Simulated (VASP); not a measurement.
## Lattice of TaRu across functionals and dispersion corrections

Aim: relax TaRu at several levels and hold each cell against experiment. The levels: PBEsol, LDA, PBE, r2SCAN and PBEsol + D3(BJ). The start is a cell from a database of measured crystal structures.

Main program and level: VASP 6.6.1; PBEsol; plane waves and PAW (Ta_pv, Ru_pv), in the first sound run; inputs show where later runs differ.

## (1) Set-up

Before any relaxation, the start is as follows. It takes space group P4/mmm (No. 123, tetragonal). The conventional cell has a = 3.053 Å, b = 3.053 Å, c = 3.389 Å, α = 90.00°, β = 90.00°, γ = 90.00°. Ta has 8 Ru at 2.74 Å and 4 Ta at 3.05 Å nearest. Nearest to Ru lie 8 Ta at 2.74 Å and 4 Ru at 3.05 Å. Farther neighbours are not listed.

## (2) Relaxation with PBEsol

The start need not lie at this functional's minimum. ISIF = 3 frees volume, shape and positions, and EDIFFG sets the threshold on forces and stress at which the search stops. PBEsol restores the gradient expansion of exchange and is tuned for the cells of solids.

Contents of INCAR:

```
SYSTEM = TaRu
PREC = Accurate
ENCUT = 520
EDIFF = 1E-06
NELM = 100
ISMEAR = -1
SIGMA = 0.05
LREAL = .FALSE.
ALGO = Normal
GGA = PS
NBANDS = 18
LASPH = .TRUE.
LORBIT = 11
LWAVE = .FALSE.
LCHARG = .FALSE.
KPAR = 2
IBRION = 2
NSW = 60
ISIF = 3
EDIFFG = -0.01
```

Contents of POSCAR:

```
TaRu
1.0
    3.0530000000      0.0000000000      0.0000000000
    0.0000000000      3.0530000000      0.0000000000
    0.0000000000      0.0000000000      3.3890000000
Ta Ru
1 1
Direct
    0.5000000000      0.5000000000      0.5000000000
    0.0000000000      0.0000000000      0.0000000000
```

Contents of KPOINTS:

```
Automatic mesh
0
Gamma
7 7 7
0 0 0
```

The projector-augmented-wave data sets are Ta_pv and Ru_pv (PBE family, release 64).

Started as:

```sh
$ mpirun -np 2 vasp_std
```

The program printed:

```text
[banner, memory and clock lines left out]
running    2 mpi-ranks, on    1 nodes
 distrk:  each k-point on    1 cores,    2 groups
 distr:  one band on    1 cores,    1 groups

 POSCAR found type information on POSCAR TaRu
 POSCAR found :  2 types and       2 ions
|                                                                             |
|               ----> ADVICE to this user running VASP <----                  |
|                                                                             |
|     You enforced a specific xc type in the INCAR file but a different       |
|     [... a line on the potential file left out ...]
|     I HOPE YOU KNOW WHAT YOU ARE DOING!                                     |
|                                                                             |

 LDA part: xc-table for (Slater+PW92), standard interpolation
 POSCAR, INCAR and KPOINTS ok, starting setup
 FFT: planning ... GRIDC
 FFT: planning ... GRID_SOFT
 FFT: planning ... GRID
 WAVECAR not read
 entering main loop
       N       E                     dE             d eps       ncg     rms          rms(c)
DAV:   1     0.218780542680E+03    0.21878E+03   -0.14423E+04  1440   0.143E+03
DAV:   2    -0.195778900872E+02   -0.23836E+03   -0.23464E+03  1698   0.420E+02
DAV:   3    -0.245702826213E+02   -0.49924E+01   -0.49336E+01  1626   0.620E+01
DAV:   4    -0.246224463237E+02   -0.52164E-01   -0.52126E-01  1620   0.598E+00
DAV:   5    -0.246234682484E+02   -0.10219E-02   -0.10219E-02  1694   0.724E-01    0.187E+01
DAV:   6    -0.235790238688E+02    0.10444E+01   -0.21323E+00  1518   0.134E+01    0.741E+00
DAV:   7    -0.234707063488E+02    0.10832E+00   -0.18750E+00  1486   0.769E+00    0.388E+00
DAV:   8    -0.233147219956E+02    0.15598E+00   -0.96488E-01  1490   0.608E+00    0.747E-01
DAV:   9    -0.233097382693E+02    0.49837E-02   -0.16479E-02  1548   0.108E+00    0.207E-01
DAV:  10    -0.233094576892E+02    0.28058E-03   -0.63730E-04  1828   0.222E-01    0.631E-02
DAV:  11    -0.233094575627E+02    0.12645E-06   -0.94883E-05  1520   0.602E-02    0.266E-02
DAV:  12    -0.233094525547E+02    0.50080E-05   -0.28080E-05  1528   0.359E-02    0.278E-03
DAV:  13    -0.233094524293E+02    0.12542E-06   -0.57553E-07   768   0.571E-03
   1 F= -.23309452E+02 E0= -.23303125E+02  d E =-.233095E+02
 curvature:   0.00 expect dE= 0.000E+00 dE for cont linesearch  0.000E+00
 trial: gam= 0.00000 g(F)=  0.000E+00 g(S)=  0.741E-01 ort = 0.000E+00 (trialstep = 0.100E+01)
 search vector abs. value=  0.741E-01
 bond charge predicted
       N       E                     dE             d eps       ncg     rms          rms(c)
DAV:   1    -0.253775733429E+02   -0.20681E+01   -0.40661E+01  1446   0.707E+01    0.163E+01
DAV:   2    -0.249615470375E+02    0.41603E+00   -0.31293E+01  1482   0.376E+01    0.964E+00
DAV:   3    -0.233136418031E+02    0.16479E+01   -0.85182E+00  1502   0.200E+01    0.238E+00
DAV:   4    -0.232329615071E+02    0.80680E-01   -0.36286E-01  1518   0.543E+00    0.137E+00
DAV:   5    -0.232362445348E+02   -0.32830E-02   -0.17093E-02  1568   0.967E-01    0.945E-01
DAV:   6    -0.232367983269E+02   -0.55379E-03   -0.13169E-02  1562   0.768E-01    0.876E-02
DAV:   7    -0.232367886664E+02    0.96605E-05   -0.54209E-04  1742   0.179E-01    0.460E-02
DAV:   8    -0.232367912033E+02   -0.25368E-05   -0.46022E-05  1626   0.456E-02    0.216E-02
DAV:   9    -0.232367846176E+02    0.65857E-05   -0.28108E-05  1524   0.348E-02    0.597E-03
DAV:  10    -0.232367845314E+02    0.86138E-07   -0.55687E-07   788   0.604E-03
   2 F= -.23236785E+02 E0= -.23230774E+02  d E =0.726679E-01
[...]
3 F= -.23319426E+02 E0= -.23313208E+02  d E =-.997375E-02
[...]
4 F= -.23319429E+02 E0= -.23313209E+02  d E =-.997650E-02
 curvature:  -0.12 expect dE=-0.374E-04 dE for cont linesearch -0.169E-06
 ZBRENT: accuracy reached
 trial: gam= 0.00858 g(F)=  0.180E-65 g(S)=  0.312E-03 ort =-0.324E-03 (trialstep = 0.853E+00)
 search vector abs. value=  0.312E-03
 bond charge predicted
       N       E                     dE             d eps       ncg     rms          rms(c)
DAV:   1    -0.233204764072E+02   -0.10479E-02   -0.47444E-02  1440   0.180E+00    0.193E-01
DAV:   2    -0.233197622658E+02    0.71414E-03   -0.92811E-04  1532   0.239E-01    0.878E-02
DAV:   3    -0.233195858225E+02    0.17644E-03   -0.48441E-04  1800   0.136E-01    0.283E-02
DAV:   4    -0.233195795788E+02    0.62437E-05   -0.55529E-05  1534   0.483E-02    0.173E-02
DAV:   5    -0.233195793618E+02    0.21704E-06   -0.50182E-06  1512   0.173E-02
   5 F= -.23319579E+02 E0= -.23313397E+02  d E =-.150428E-03
 trial-energy change:   -0.000150  1 .order   -0.000161   -0.000264   -0.000058
 step:   1.2976(harm=  1.0929)  dis= 0.00000  next Energy=   -23.319593 (dE=-0.164E-03)
 reached required accuracy - stopping structural energy minimisation
```

The job ended after 18 s (2 MPI ranks of AMD EPYC 9R45, shared host; peak memory 0.27 GiB; 35 s of CPU time).

Lines that name or quote the potential files are left out of all logs, and their timing lines are given in words.

OUTCAR, selected parts (step 2):

```text
ion  position               nearest neighbor table
   1  0.500  0.500  0.500-   2 2.74   2 2.74   2 2.74   2 2.74   2 2.74   2 2.74   2 2.74   2 2.74

  LATTYP: Found a simple tetragonal cell.
 ALAT       =     3.0530000000
 C/A-ratio  =     1.1100556829

 Subroutine GETGRP returns: Found 16 space group operations
 (whereof 16 operations were pure point group operations)

The static configuration has the point symmetry D_4h.

 Found     40 irreducible k-points:

   k-points           NKPTS =     40   k-points in BZ     NKDIM =     40   number of bands    NBANDS=     18

   dimension x,y,z NGX =    24 NGY =   24 NGZ =   28
   dimension x,y,z NGXF=    48 NGYF=   48 NGZF=   56

   ENCUT  =  520.0 eV  38.22 Ry    6.18 a.u.   5.68  5.68  6.30*2*pi/ulx,y,z

   NELECT =      25.0000    total number of electrons

 k-points in reciprocal lattice and weights: Automatic mesh
   0.00000000  0.00000000  0.00000000       0.003
   0.14285714  0.00000000  0.00000000       0.012
   0.28571429  0.00000000  0.00000000       0.012
   0.42857143  0.00000000  0.00000000       0.012
   0.14285714  0.14285714  0.00000000       0.012
   0.28571429  0.14285714  0.00000000       0.023
   0.42857143  0.14285714  0.00000000       0.023
   0.28571429  0.28571429  0.00000000       0.012
   0.42857143  0.28571429  0.00000000       0.023
[...]
0.42857143  0.28571429  0.42857143       0.047
   0.42857143  0.42857143  0.42857143       0.023

 average (electrostatic) potential at core
       1 -33.4688       2 -70.3381

 E-fermi :   9.4090

 k-point     1 :       0.0000    0.0000    0.0000
  band No.  band energies     occupation
    ...
      8       3.4412      2.00000
      9       3.6520      2.00000
     10       7.0462      2.00000
     11       7.0462      2.00000
     12       7.9027      2.00000
     13       9.9267      0.00006
     14      11.2842      0.00000
     15      13.8921      0.00000
     16      14.0179      0.00000
     17      14.0179      0.00000
    ...

 k-point     2 :       0.1429    0.0000    0.0000
  band No.  band energies     occupation
    ...
      8       3.7293      2.00000
      9       4.0159      2.00000
     10       6.9541      2.00000
     11       7.2182      2.00000
     12       7.7812      2.00000
     13       9.9256      0.00007
     14      11.0662      0.00000
     15      12.1619      0.00000
     16      12.7304      0.00000
     17      13.6662      0.00000
    ...

 k-point     3 :       0.2857    0.0000    0.0000
  band No.  band energies     occupation
    ...
      9       4.8879      2.00000
     10       6.8191      2.00000
     11       7.5584      2.00000
     12       7.6728      2.00000
     13       9.0115      1.99930
     14      10.1591      0.00000
     15      11.0609      0.00000
     16      11.3381      0.00000
     17      12.8282      0.00000
     18      15.3780      0.00000

  Total        0.0149075      0.0149075     -0.0155627      0.0000000      0.0000000     -0.0000000
  in kB        0.7711612      0.7711612     -0.8050566      0.0000000      0.0000000     -0.0000000
  external PRESSURE =       0.2457552 kB  Pullay stress =       0.0000000 kB

  energy-cutoff  :      520.00
  volume of cell :       30.97
      direct lattice vectors                 reciprocal lattice vectors
     3.036538922  0.000000000  0.000000000     0.329322306  0.000000000  0.000000000
     0.000000000  3.036538922 -0.000000000     0.000000000  0.329322306  0.000000000
    -0.000000000  0.000000000  3.359015946    -0.000000000  0.000000000  0.297706238

 POSITION                                       TOTAL-FORCE (eV/Angst)
 -----------------------------------------------------------------------------------
      1.51827      1.51827      1.67951        -0.000000      0.000000      0.000000
      3.03654      0.00000      3.35902         0.000000      0.000000      0.000000
 -----------------------------------------------------------------------------------
    total drift:                                0.000000      0.000000     -0.000000

  FREE ENERGIE OF THE ION-ELECTRON SYSTEM (eV)
  ---------------------------------------------------
  free  energy   TOTEN  =       -23.3195793618 eV

  energy  without entropy=      -23.3072150110  energy(sigma->0) =      -23.31339719

 reached required accuracy - stopping structural energy minimisation

 total charge
# of ion       s       p       d       tot
------------------------------------------
    1        0.385   6.223   2.268   8.875
    2        0.408   6.287   6.081  12.776
--------------------------------------------------
tot          0.794  12.509   8.349  21.652

[... 3 further parts left out ...]
```

CONTCAR:

```
TaRu
   1.00000000000000
     3.0365389215263328    0.0000000000000000    0.0000000000000000
     0.0000000000000000    3.0365389215263328   -0.0000000000000000
    -0.0000000000000000    0.0000000000000000    3.3590159459957731
  Ta              Ru
     1     1
Direct
     0.5000000000000000    0.5000000000000000    0.5000000000000000
     1.0000000000000000    0.0000000000000000    1.0000000000000000
```

This run has no spin polarisation. Its electron count is odd, so without a moment it is a metal by construction. The k-mesh is coarse for a metal. The PAW data sets were made with PBE, which is usual practice but a small mismatch for other functionals. The run keeps the 16 symmetry operations of its start, so it cannot find a distortion of lower symmetry.

Relaxation path:

| step | energy less that of the first step (eV) | largest force (eV/Å) | pressure (GPa) | volume (Å³) |
| --- | --- | --- | --- | --- |
| 1 | 0.0000 | 0.0000 | -5.13 | 31.59 |
| 2 | 0.0727 | 0.0000 | 16.95 | 29.33 |
| 3 | -0.0100 | 0.0000 | -0.14 | 30.99 |
| 4 | -0.0100 | 0.0000 | 0.04 | 30.97 |
| 5 | -0.0101 | 0.0000 | 0.02 | 30.97 |

| conventional cell, symmetrised | before | after | change |
| --- | --- | --- | --- |
| a (Å) | 3.053 | 3.037 | -0.5 % |
| b (Å) | 3.053 | 3.037 | -0.5 % |
| c (Å) | 3.389 | 3.359 | -0.9 % |
| volume (Å³/atom) | 15.79 | 15.49 | -2.0 % |

Final coordinates:

```cif
data_structure
_symmetry_space_group_name_H-M 'P 1'
_symmetry_Int_Tables_number 1
_cell_length_a 3.0365
_cell_length_b 3.0365
_cell_length_c 3.3590
_cell_angle_alpha 90.000
_cell_angle_beta 90.000
_cell_angle_gamma 90.000
_cell_volume 30.97
loop_
_atom_site_label
_atom_site_type_symbol
_atom_site_fract_x
_atom_site_fract_y
_atom_site_fract_z
_atom_site_occupancy
Ta1 Ta 0.50000 0.50000 0.50000 1
Ru2 Ru 0.00000 0.00000 0.00000 1
```

This step gave:

* electrons: 25
* bands: 18
* irreducible k-points: 40
* symmetry operations: 16
* free energy (TOTEN): -23.32 eV
* energy at zero smearing: -23.31 eV
* Fermi energy: 9.409 eV
* pressure: 0.02458 GPa
* metallic: yes
* SCF cycles over all ionic steps: 41

It ends with forces that vanish by symmetry and a pressure of 0.02 GPa. The volume lies -2.0 % from that of the database's start, which holds the thermal and zero-point expansion of its experiment. The conventional cell has a = 3.037 and c = 3.359 Å.

(Part 1 of 3 ends here.)

[Lines on the potential files, build, host, timing and source positions are cut from VASP's logs without a mark.]

[Logs are printed without paths, hosts, clocks, repeated set-up lines and the standing remarks that a program may print on its own settings, such as how far it seeks lower states.]

[Hosts, paths, dates, database ids (printed as entryN), source tags and the programs' standing remarks are cut or masked in the printed files.]

[A measured line is paired with the nearest computed mode of its activity, which favours agreement.]

[In band tables of VASP the shares of atoms and orbitals are scaled to a sum of 1 inside the atoms' spheres.]
